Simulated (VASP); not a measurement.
## TaSe2: how cutoff and mesh change the relaxed cell

How far does the relaxed cell of TaSe2 depend on cutoff and k mesh? The starting structure is a computed structure from the Materials Project. The first relaxation on each setting starts from this cell expanded by 3 % in volume.

Calculated with VASP 6.6.1; Kohn-Sham DFT with plane waves and PAW; PBEsol.

## Step 1: The starting structure

The structure is trigonal, space group P-3m1 (No. 164). The conventional cell has a = 3.510 Å, b = 3.510 Å, c = 6.600 Å, α = 90.00°, β = 90.00°, γ = 120.00°. Nearest to Ta lie 6 Se at 2.60 Å. Nearest to Se lie 3 Ta at 2.60 Å. Farther neighbours and most contacts between anions are not listed.

Structure file:

```
Ta Se
1.0
     3.50985    0.00000    0.00000
    -1.75492    3.03962    0.00000
     0.00000    0.00000    6.59960
Ta Se
1 2
Direct
  0.00000 0.00000 0.00000
  0.33333 0.66667 0.24661
  0.66667 0.33333 0.75339
```

## Step 2: Reference relaxation

This run starts from the cell of an earlier relaxation, which isn't shown; the restart sets up the plane waves anew.

The input, INCAR:

```
SYSTEM = TaSe2
PREC = Accurate
ENCUT = 450
EDIFF = 1E-06
NELM = 100
ISMEAR = 1
SIGMA = 0.15
LREAL = .FALSE.
ALGO = Normal
GGA = PS
NBANDS = 17
LASPH = .TRUE.
LORBIT = 11
LWAVE = .FALSE.
LCHARG = .FALSE.
KPAR = 4
IBRION = 2
NSW = 50
ISIF = 3
EDIFFG = -0.006
```

The input, POSCAR:

```
TaSe2
1.0
    3.4289829615      0.0000000000      0.0000000000
   -1.7144914807      2.9695863538      0.0000000000
    0.0000000000      0.0000000000      6.2847110082
Ta Se
1 2
Direct
    0.0000000000      0.0000000000      0.0000000000
    0.3333333333      0.6666666667      0.2648276122
    0.6666666667      0.3333333333      0.7351723878
```

The input, KPOINTS:

```
Automatic mesh
0
Gamma
12 12 6
0 0 0
```

PAW data sets: Ta_pv and Se (PBE family, release 64).

The run is started by

```
mpirun -np 4 vasp_std
```

The program printed:

```text
[banner, memory and clock lines left out]
running    4 mpi-ranks, on    1 nodes
 distrk:  each k-point on    1 cores,    4 groups
 distr:  one band on    1 cores,    1 groups

 POSCAR found type information on POSCAR TaSe
 POSCAR found :  2 types and       3 ions
|                                                                             |
|               ----> ADVICE to this user running VASP <----                  |
|                                                                             |
|     You enforced a specific xc type in the INCAR file but a different       |
|     [... a line on the potential file left out ...]
|     I HOPE YOU KNOW WHAT YOU ARE DOING!                                     |
|                                                                             |

 LDA part: xc-table for (Slater+PW92), standard interpolation
 POSCAR, INCAR and KPOINTS ok, starting setup
 FFT: planning ... GRIDC
 FFT: planning ... GRID_SOFT
 FFT: planning ... GRID
 WAVECAR not read
 entering main loop
       N       E                     dE             d eps       ncg     rms          rms(c)
DAV:   1     0.134351993481E+03    0.13435E+03   -0.10491E+04  3400   0.107E+03
DAV:   2    -0.181840827960E+02   -0.15254E+03   -0.14999E+03  4511   0.271E+02
DAV:   3    -0.237398657831E+02   -0.55558E+01   -0.55193E+01  4271   0.500E+01
DAV:   4    -0.237882111340E+02   -0.48345E-01   -0.48311E-01  4437   0.504E+00
DAV:   5    -0.237886118204E+02   -0.40069E-03   -0.40052E-03  4394   0.445E-01    0.157E+01
DAV:   6    -0.228544269714E+02    0.93418E+00   -0.49408E+00  3897   0.128E+01    0.723E+00
DAV:   7    -0.227223280288E+02    0.13210E+00   -0.99898E-01  3563   0.491E+00    0.366E+00
DAV:   8    -0.226876929531E+02    0.34635E-01   -0.19115E-01  4329   0.275E+00    0.442E-01
DAV:   9    -0.226862210170E+02    0.14719E-02   -0.71769E-03  4002   0.657E-01    0.158E-01
DAV:  10    -0.226862081621E+02    0.12855E-04   -0.10997E-03  4275   0.209E-01    0.549E-02
DAV:  11    -0.226862155557E+02   -0.73936E-05   -0.12640E-04  3763   0.631E-02    0.319E-02
DAV:  12    -0.226862259105E+02   -0.10355E-04   -0.14689E-05  4065   0.298E-02    0.732E-03
DAV:  13    -0.226862248257E+02    0.10848E-05   -0.54784E-06  4005   0.158E-02    0.159E-03
DAV:  14    -0.226862248410E+02   -0.15327E-07   -0.49879E-07  2010   0.422E-03
   1 F= -.22686225E+02 E0= -.22686049E+02  d E =-.226862E+02
 curvature:   0.00 expect dE= 0.000E+00 dE for cont linesearch  0.000E+00
 trial: gam= 0.00000 g(F)=  0.183E-05 g(S)=  0.325E-06 ort = 0.000E+00 (trialstep = 0.100E+01)
 search vector abs. value=  0.215E-05
 reached required accuracy - stopping structural energy minimisation
```

Run time: 18 s. Hardware: 4 MPI ranks of AMD EPYC 7R13 (Zen 3), shared host; peak memory 0.84 GiB.

The logs omit lines about the potential files and the build; timing stands in the text.

OUTCAR, selected parts (step 2):

```text
ion  position               nearest neighbor table
   1  0.000  0.000  0.000-   2 2.59   3 2.59   2 2.59   3 2.59   3 2.59   2 2.59
   2  0.333  0.667  0.265-   1 2.59   1 2.59   1 2.59
   3  0.667  0.333  0.735-   1 2.59   1 2.59   1 2.59

  LATTYP: Found a hexagonal cell.
 ALAT       =     3.4289829615
 C/A-ratio  =     1.8328207165

 Subroutine GETGRP returns: Found 12 space group operations
 (whereof 12 operations were pure point group operations)

The static configuration has the point symmetry D_3d.

 Found    100 irreducible k-points:

   k-points           NKPTS =    100   k-points in BZ     NKDIM =    100   number of bands    NBANDS=     17

   dimension x,y,z NGX =    24 NGY =   24 NGZ =   48
   dimension x,y,z NGXF=    48 NGYF=   48 NGZF=   96

   ENCUT  =  450.0 eV  33.07 Ry    5.75 a.u.   5.93  5.93 10.87*2*pi/ulx,y,z

   NELECT =      23.0000    total number of electrons

 k-points in reciprocal lattice and weights: Automatic mesh
   0.00000000  0.00000000  0.00000000       0.001
   0.08333333  0.00000000  0.00000000       0.007
   0.16666667  0.00000000  0.00000000       0.007
   0.25000000  0.00000000  0.00000000       0.007
   0.33333333 -0.00000000  0.00000000       0.007
   0.41666667  0.00000000  0.00000000       0.007
   0.50000000  0.00000000  0.00000000       0.003
   0.08333333  0.08333333  0.00000000       0.007
   0.16666667  0.08333333  0.00000000       0.014
[...]
0.33333333  0.25000000  0.50000000       0.014
   0.33333333  0.33333333  0.50000000       0.002

 average (electrostatic) potential at core
       1 -38.4188       2 -53.5540       3 -53.5540

 E-fermi :   4.8314

 k-point     1 :       0.0000    0.0000    0.0000
  band No.  band energies     occupation
    ...
      6      -2.0377      2.00000
      7       1.7993      2.00000
      8       1.7993      2.00000
      9       3.8728      2.00000
     10       4.4724      2.00368
     11       4.9922     -0.06220
     12       4.9922     -0.06220
     13       5.1004     -0.02937
     14       5.1004     -0.02937
     15       8.6564      0.00000
    ...

 k-point     2 :       0.0833    0.0000    0.0000
  band No.  band energies     occupation
    ...
      8       1.8457      2.00000
      9       3.7937      2.00000
     10       4.0016      2.00000
     11       4.3479      2.00005
     12       4.5696      2.03328
     13       5.4696     -0.00000
     14       5.7059     -0.00000
     15       8.3711      0.00000
     16       8.6575      0.00000
     17      10.0304      0.00000

 k-point     3 :       0.1667    0.0000    0.0000
  band No.  band energies     occupation
    ...
      8       1.9420      2.00000
      9       2.3853      2.00000
     10       3.7535      2.00000
     11       3.7913      2.00000
     12       4.4662      2.00309
     13       5.6434     -0.00000
     14       6.1849     -0.00000
     15       8.3669      0.00000
     16       8.7635      0.00000
     17      11.1131      0.00000

  Total        0.0010542      0.0010542      0.0042419      0.0000000     -0.0000000     -0.0000000
  in kB        0.0263918      0.0263918      0.1061998      0.0000000     -0.0000000     -0.0000000
  external PRESSURE =       0.0529945 kB  Pullay stress =       0.0000000 kB

  energy-cutoff  :      450.00
  volume of cell :       64.00
      direct lattice vectors                 reciprocal lattice vectors
     3.428982962  0.000000000  0.000000000     0.291631662  0.168373619  0.000000000
    -1.714491481  2.969586354  0.000000000     0.000000000  0.336747237  0.000000000
     0.000000000  0.000000000  6.284711008     0.000000000  0.000000000  0.159116306

 POSITION                                       TOTAL-FORCE (eV/Angst)
 -----------------------------------------------------------------------------------
      0.00000      0.00000      0.00000         0.000000      0.000000      0.000000
     -0.00000      1.97972      1.66437         0.000000     -0.000000      0.004352
      1.71449      0.98986      4.62035        -0.000000      0.000000     -0.004352
 -----------------------------------------------------------------------------------
    total drift:                                0.000000      0.000000      0.000000

  FREE ENERGIE OF THE ION-ELECTRON SYSTEM (eV)
  ---------------------------------------------------
  free  energy   TOTEN  =       -22.6862248410 eV

  energy  without entropy=      -22.6856962492  energy(sigma->0) =      -22.68604864

 reached required accuracy - stopping structural energy minimisation

 total charge
# of ion       s       p       d       tot
------------------------------------------
    1        0.296   6.186   2.313   8.795
    2        1.475   2.350   0.060   3.884
    3        1.475   2.350   0.060   3.884
--------------------------------------------------
tot          3.245  10.886   2.433  16.564

[... 3 further parts left out ...]
```

This run has no spin polarisation. Its electron count is odd, so without a moment it is a metal by construction. The PAW data sets were made with PBE, which is usual practice but a small mismatch for other functionals. The run keeps the 12 symmetry operations of its start, so it cannot find a distortion of lower symmetry.

The reference relaxation ends at 21.332 Å³ an atom.

## Step 3: Relaxation with a cutoff of 220 eV

Against step 2 the input has ENCUT = 220. This run starts from the cell of an earlier relaxation, which isn't shown; the restart sets up the plane waves anew.

INCAR: that of step 2 with these lines changed.

```diff
@@ -2,3 +2,3 @@
 PREC = Accurate
-ENCUT = 450
+ENCUT = 220
 EDIFF = 1E-06
```

The input, POSCAR:

```
TaSe2
1.0
    3.4227515746      0.0000000000      0.0000000000
   -1.7113757873      2.9641898145      0.0000000000
    0.0000000000      0.0000000000      6.2456558956
Ta Se
1 2
Direct
    0.0000000000      0.0000000000      0.0000000000
    0.3333333333      0.6666666667      0.2668158818
    0.6666666667      0.3333333333      0.7331841182
```

KPOINTS is that of step 2.

The run is started by

```
mpirun -np 4 vasp_std
```

The program printed:

```text
[banner, memory and clock lines left out]
running    4 mpi-ranks, on    1 nodes
[...]
[... a notice as in an earlier step ...]

 LDA part: xc-table for (Slater+PW92), standard interpolation
 POSCAR, INCAR and KPOINTS ok, starting setup
[...]
entering main loop
       N       E                     dE             d eps       ncg     rms          rms(c)
DAV:   1     0.691646000113E+02    0.69165E+02   -0.74036E+03  3912   0.612E+02
DAV:   2    -0.212347998403E+02   -0.90399E+02   -0.88840E+02  4693   0.189E+02
DAV:   3    -0.237522823431E+02   -0.25175E+01   -0.25083E+01  4199   0.324E+01
DAV:   4    -0.237683253708E+02   -0.16043E-01   -0.16036E-01  4622   0.269E+00
[...]
DAV:  12    -0.226728558706E+02   -0.91261E-05   -0.25166E-05  4048   0.356E-02    0.113E-02
DAV:  13    -0.226728541549E+02    0.17157E-05   -0.10971E-05  4130   0.203E-02    0.145E-03
DAV:  14    -0.226728542759E+02   -0.12100E-06   -0.62264E-07  1960   0.458E-03
   1 F= -.22672854E+02 E0= -.22672671E+02  d E =-.226729E+02
[... from here on, the cycles between the ionic steps are left out ...]
   2 F= -.22672667E+02 E0= -.22672470E+02  d E =0.186826E-03
   3 F= -.22673252E+02 E0= -.22673062E+02  d E =-.397666E-03
   4 F= -.22673601E+02 E0= -.22673406E+02  d E =-.349535E-03
   5 F= -.22673856E+02 E0= -.22673653E+02  d E =-.603566E-03
   6 F= -.22674180E+02 E0= -.22673988E+02  d E =-.324636E-03
   7 F= -.22674370E+02 E0= -.22674198E+02  d E =-.514453E-03
   8 F= -.22674372E+02 E0= -.22674199E+02  d E =-.516953E-03
   9 F= -.22674281E+02 E0= -.22674108E+02  d E =0.912238E-04
  10 F= -.22674384E+02 E0= -.22674210E+02  d E =-.113724E-04
[...]
reached required accuracy - stopping structural energy minimisation
```

Wall time 46 s (4 MPI ranks); peak memory 0.58 GiB; 2.7 min of CPU time.

Parts of OUTCAR (step 3):

```text
  Total       -0.0037542     -0.0037542      0.0023749      0.0000000      0.0000000      0.0000000
  in kB       -0.0961615     -0.0961615      0.0608323      0.0000000      0.0000000      0.0000000
  external PRESSURE =      -0.0438302 kB  Pullay stress =       0.0000000 kB

 POSITION                                       TOTAL-FORCE (eV/Angst)
 -----------------------------------------------------------------------------------
     -0.00000      0.00000     -0.00000         0.000000     -0.000000      0.000000
     -0.00000      1.97257      1.66825        -0.000000      0.000000      0.001497
      1.70829      0.98628      4.51918         0.000000     -0.000000     -0.001497
 -----------------------------------------------------------------------------------
    total drift:                               -0.000000      0.000000      0.000000

  FREE ENERGIE OF THE ION-ELECTRON SYSTEM (eV)
  ---------------------------------------------------
  free  energy   TOTEN  =       -22.6743838327 eV

  energy  without entropy=      -22.6738625181  energy(sigma->0) =      -22.67421006

[... 2 parts as in an earlier step ...]

[... 2 further parts left out ...]
[key lines of the parts left out:]
E-fermi :   5.0584
```

Logs of long relaxations may skip ionic steps without a mark.

With a cutoff of 220 eV the cell ends at 20.850 Å³ an atom, -2.26 % from the reference, a by -0.4 % and c by -1.5 %, and since the restart alone still moved it by -1.3 % it may not have settled.

## Step 4: Relaxation with a 7×7×3 mesh

Against step 2 the input has a 7×7×3 mesh. This run starts from the cell of an earlier relaxation, which isn't shown; the restart sets up the plane waves anew.

INCAR: that of step 3 with these lines changed.

```diff
@@ -2,3 +2,3 @@
 PREC = Accurate
-ENCUT = 220
+ENCUT = 450
 EDIFF = 1E-06
```

The input, POSCAR:

```
TaSe2
1.0
    3.4186004887      0.0000000000      0.0000000000
   -1.7093002444      2.9605948686      0.0000000000
    0.0000000000      0.0000000000      6.2221846720
Ta Se
1 2
Direct
    0.0000000000      0.0000000000      0.0000000000
    0.3333333333      0.6666666667      0.2689006154
    0.6666666667      0.3333333333      0.7310993846
```

The input, KPOINTS:

```
Automatic mesh
0
Gamma
7 7 3
0 0 0
```

The run is started by

```
mpirun -np 4 vasp_std
```

The program printed:

```text
[... set-up lines as in an earlier step ...]
 entering main loop
       N       E                     dE             d eps       ncg     rms          rms(c)
DAV:   1     0.133971849316E+03    0.13397E+03   -0.10630E+04   696   0.108E+03
DAV:   2    -0.179415107170E+02   -0.15191E+03   -0.14890E+03   894   0.271E+02
DAV:   3    -0.237175446052E+02   -0.57760E+01   -0.57147E+01   888   0.501E+01
DAV:   4    -0.237683121120E+02   -0.50768E-01   -0.50707E-01   852   0.499E+00
[...]
DAV:  12    -0.226825454902E+02   -0.87701E-05   -0.15314E-05   840   0.302E-02    0.928E-03
DAV:  13    -0.226825442253E+02    0.12649E-05   -0.76883E-06   840   0.183E-02    0.149E-03
DAV:  14    -0.226825442226E+02    0.26789E-08   -0.56946E-07   379   0.468E-03
   1 F= -.22682544E+02 E0= -.22683712E+02  d E =-.226825E+02
[...]
reached required accuracy - stopping structural energy minimisation
```

Wall time 6.8 s (4 MPI ranks); peak memory 0.6 GiB; 22 s of CPU time.

Parts of OUTCAR (step 4):

```text
  Total       -0.0138518     -0.0138518     -0.0128432      0.0000000     -0.0000000      0.0000000
  in kB       -0.3524099     -0.3524099     -0.3267489      0.0000000     -0.0000000      0.0000000
  external PRESSURE =      -0.3438562 kB  Pullay stress =       0.0000000 kB

 POSITION                                       TOTAL-FORCE (eV/Angst)
 -----------------------------------------------------------------------------------
      0.00000      0.00000      0.00000         0.000000      0.000000      0.000000
     -0.00000      1.97373      1.67315        -0.000000     -0.000000     -0.002604
      1.70930      0.98686      4.54904         0.000000      0.000000      0.002604
 -----------------------------------------------------------------------------------
    total drift:                               -0.000000      0.000000     -0.000000

  FREE ENERGIE OF THE ION-ELECTRON SYSTEM (eV)
  ---------------------------------------------------
  free  energy   TOTEN  =       -22.6825442226 eV

  energy  without entropy=      -22.6860467213  energy(sigma->0) =      -22.68371172

[... 1 part as in an earlier step ...]

[... 3 further parts left out ...]
[key lines of the parts left out:]
E-fermi :   5.0827
```

With a 7×7×3 mesh the cell ends at 20.992 Å³ an atom, -1.59 % from the reference, a by -0.3 % and c by -1.0 %.

(Continued in part 2 of 2.)

[Lines on the potential files, build, host, timing and source positions are cut from VASP's logs without a mark.]

[Logs are printed without paths, hosts, clocks, repeated set-up lines and the standing remarks that a program may print on its own settings, such as how far it seeks lower states.]

[Hosts, paths, dates, database ids (printed as entryN), source tags and the programs' standing remarks are cut or masked in the printed files.]
